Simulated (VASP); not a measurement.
# LaSb (Fm-3m) in VASP: single point with LDA

Aim: the single point of LaSb with LDA.

All numbers are computed with VASP 6.6.1; they aren't measurements. Logs are shortened: lines on timing, memory, paths and dates and some standing lists are left out, and cuts for length are marked.

## (1) The cell of the first run

The structure is cubic, space group Fm-3m (No. 225). Conventional cell: a = 6.554 Å, b = 6.554 Å, c = 6.554 Å, α = 90.00°, β = 90.00°, γ = 90.00°. Within 4.3 Å of La (site symmetry m-3m) lie 6 Sb at 3.28 Å. Sb (site symmetry m-3m) has 6 La at 3.28 Å within 4.3 Å.

## (2) Single point, LDA, non-collinear spin, zero start, spin-orbit coupling

The input, INCAR:

```
ALGO = Normal ; EDIFF = 1E-6
ENCUT = 520 ; GGA_COMPAT = F
ISIF = 2 ; ISMEAR = -1
LASPH = T ; LCHARG = T
LMAXMIX = 6 ; LNONCOLLINEAR = T
LORBIT = 11 ; LORBMOM = T
LREAL = F ; LSORBIT = T
LVHAR = T ; LWAVE = F
MAGMOM = 0 0 0 0 0 0 ; NBANDS = 28
NELM = 150 ; PREC = Accurate
SIGMA = 0.05
```

The input, KPOINTS:

```
k-points
0
Gamma
  6 6 6
```

The input, POSCAR:

```
LaSb
1.0
    0.0000000000      3.2771308000      3.2771308000
    3.2771308000      0.0000000000      3.2771308000
    3.2771308000      3.2771308000      0.0000000000
La Sb
1 1
Direct
    0.0000000000      0.0000000000      0.0000000000
    0.5000000000      0.5000000000      0.5000000000
```

Potentials or basis: VASP PAW LDA potentials, release 64 (La, Sb).

Launch:

```sh
cat potpaw_LDA.64/La/POTCAR potpaw_LDA.64/Sb/POTCAR > POTCAR
mpirun -np 1 vasp_ncl > vasp.out
```

OUTCAR:

```text
EDIFF = 1E-6
   ENCUT = 520
   ISIF = 2
   ISMEAR = -1
   LASPH = T
   LNONCOLLINEAR = T
   LORBIT = 11
   LREAL = F
   LSORBIT = T
   NELM = 150
   PREC = Accurate

 ion  position               nearest neighbor table
   1  0.000  0.000  0.000-   2 3.28   2 3.28   2 3.28   2 3.28   2 3.28   2 3.28
   2  0.500  0.500  0.500-   1 3.28   1 3.28   1 3.28   1 3.28   1 3.28   1 3.28

  LATTYP: Found a face centered cubic cell.
 ALAT       =     6.5542616000

  Lattice vectors:

 A1 = (   0.0000000000,   3.2771308000,   3.2771308000)
 A2 = (   3.2771308000,   0.0000000000,   3.2771308000)
 A3 = (   3.2771308000,   3.2771308000,   0.0000000000)

Analysis of symmetry for initial positions (statically):
=====================================================================
 Subroutine PRICEL returns:
 Original cell was already a primitive cell.

 Routine SETGRP: Setting up the symmetry group for a
 face centered cubic supercell.

 Subroutine GETGRP returns: Found 48 space group operations
 (whereof 48 operations were pure point group operations)
 out of a pool of 48 trial point group operations.

The static configuration has the point symmetry O_h .

Analysis of symmetry for dynamics (positions and initial velocities):
=====================================================================
 Subroutine PRICEL returns:
 Original cell was already a primitive cell.

 Routine SETGRP: Setting up the symmetry group for a
 face centered cubic supercell.

 Subroutine GETGRP returns: Found 48 space group operations
 (whereof 48 operations were pure point group operations)
 out of a pool of 48 trial point group operations.

The dynamic configuration has the point symmetry O_h .

Analysis of structural, dynamic, and magnetic symmetry:
=====================================================================
 Subroutine PRICEL returns:
 Original cell was already a primitive cell.

 Routine SETGRP: Setting up the symmetry group for a
 face centered cubic supercell.

 Subroutine GETGRP returns: Found 48 space group operations
 (whereof 48 operations were pure point group operations)
 out of a pool of 48 trial point group operations.

The overall configuration has the point symmetry O_h .

 Subroutine INISYM returns: Found 48 space group operations
[... 668 lines left out ...]
    total drift:                               -0.000000      0.000000      0.000000

  FREE ENERGIE OF THE ION-ELECTRON SYSTEM (eV)
  ---------------------------------------------------
  free  energy   TOTEN  =       -13.2245478259 eV

  energy  without entropy=      -13.2196685348  energy(sigma->0) =      -13.22210818

 orbital moment (x)

 # of ion     p       d       f       tot
 ------------------------------------------------
  1         0.000   0.000   0.000   0.000
  2         0.000  -0.000   0.000  -0.000
 ------------------------------------------------
            0.000   0.000   0.000   0.000

 orbital moment (y)

 # of ion     p       d       f       tot
 ------------------------------------------------
  1         0.000  -0.000  -0.000  -0.000
  2         0.000   0.000   0.000   0.000
 ------------------------------------------------
            0.000  -0.000  -0.000  -0.000

 orbital moment (z)

 # of ion     p       d       f       tot
 ------------------------------------------------
  1         0.000   0.000   0.000   0.000
  2         0.000   0.000   0.000   0.000
 ------------------------------------------------
            0.000   0.000   0.000   0.000

 Spin-Orbit-Coupling matrix elements

 Ion:    1  E_soc:     -0.6154202
 l=   1
     0.0000000    -0.1003324    -0.1003324
    -0.1003324     0.0000000    -0.1003324
    -0.1003324    -0.1003324     0.0000000
 l=   2
     0.0000000    -0.0000812     0.0000000    -0.0000812    -0.0019080
    -0.0000812     0.0000000    -0.0014310    -0.0000812    -0.0004770
     0.0000000    -0.0014310     0.0000000    -0.0014310     0.0000000
    -0.0000812    -0.0000812    -0.0014310     0.0000000    -0.0004770
    -0.0019080    -0.0004770     0.0000000    -0.0004770     0.0000000
 l=   3
     0.0000000    -0.0000058     0.0000000     0.0000000     0.0000000    -0.0000244    -0.0002282
    -0.0000058     0.0000000    -0.0000097     0.0000000    -0.0000097    -0.0000156    -0.0000058
     0.0000000    -0.0000097     0.0000000    -0.0001561    -0.0000046    -0.0000523     0.0000000
     0.0000000     0.0000000    -0.0001561     0.0000000    -0.0001561     0.0000000     0.0000000
     0.0000000    -0.0000097    -0.0000046    -0.0001561     0.0000000    -0.0000523     0.0000000
    -0.0000244    -0.0000156    -0.0000523     0.0000000    -0.0000523     0.0000000    -0.0000244
    -0.0002282    -0.0000058     0.0000000     0.0000000     0.0000000    -0.0000244     0.0000000

 Ion:    2  E_soc:     -0.1449209
 l=   1
     0.0000000    -0.0241531    -0.0241531
    -0.0241531     0.0000000    -0.0241531
    -0.0241531    -0.0241531     0.0000000
 l=   2
     0.0000000    -0.0000174     0.0000000    -0.0000174     0.0000170
    -0.0000174     0.0000000     0.0000128    -0.0000174     0.0000043
     0.0000000     0.0000128     0.0000000     0.0000128     0.0000000
    -0.0000174    -0.0000174     0.0000128     0.0000000     0.0000043
     0.0000170     0.0000043     0.0000000     0.0000043     0.0000000
 l=   3
     0.0000000     0.0000000     0.0000000     0.0000000     0.0000000     0.0000000     0.0000000
     0.0000000     0.0000000     0.0000000     0.0000000     0.0000000     0.0000000     0.0000000
     0.0000000     0.0000000     0.0000000     0.0000000     0.0000000     0.0000000     0.0000000
     0.0000000     0.0000000     0.0000000     0.0000000     0.0000000     0.0000000     0.0000000
     0.0000000     0.0000000     0.0000000     0.0000000     0.0000000     0.0000000     0.0000000
     0.0000000     0.0000000     0.0000000     0.0000000     0.0000000     0.0000000     0.0000000
     0.0000000     0.0000000     0.0000000     0.0000000     0.0000000     0.0000000     0.0000000

 total charge

# of ion       s       p       d       f       tot
--------------------------------------------------
    1        2.027   5.639   0.668   0.130   8.465
    2        1.135   1.413   0.009   0.000   2.557
--------------------------------------------------
tot          3.162   7.053   0.677   0.130  11.023

 magnetization (x)

# of ion       s       p       d       f       tot
--------------------------------------------------
    1        0.000   0.000   0.000   0.000   0.000
    2        0.000  -0.000   0.000   0.000  -0.000
--------------------------------------------------
tot          0.000  -0.000   0.000   0.000   0.000

 magnetization (y)

# of ion       s       p       d       f       tot
--------------------------------------------------
    1        0.000  -0.000   0.000   0.000   0.000
    2        0.000   0.000  -0.000   0.000   0.000
--------------------------------------------------
tot          0.000   0.000   0.000   0.000   0.000

 magnetization (z)

# of ion       s       p       d       f       tot
--------------------------------------------------
    1       -0.000   0.000   0.000   0.000   0.000
    2        0.000   0.000   0.000   0.000   0.000
--------------------------------------------------
tot          0.000   0.000   0.000   0.000   0.000
```

Wall time 42 s (1 thread of AMD EPYC 9R45 (Zen 5), shared host); peak memory 0.29 GiB.

What came out:

```
Free energy                                           : -13.2245 eV
Pressure                                              : -3.7 GPa
Net moment                                            : 0.00 μB per cell
Valence electrons inside the program's atomic spheres : La 8.46; Sb 2.56
```

Moments on the atoms (μB; x, y, z):
```
La  0.00 0.00 0.00
Sb  0.00 0.00 0.00
```
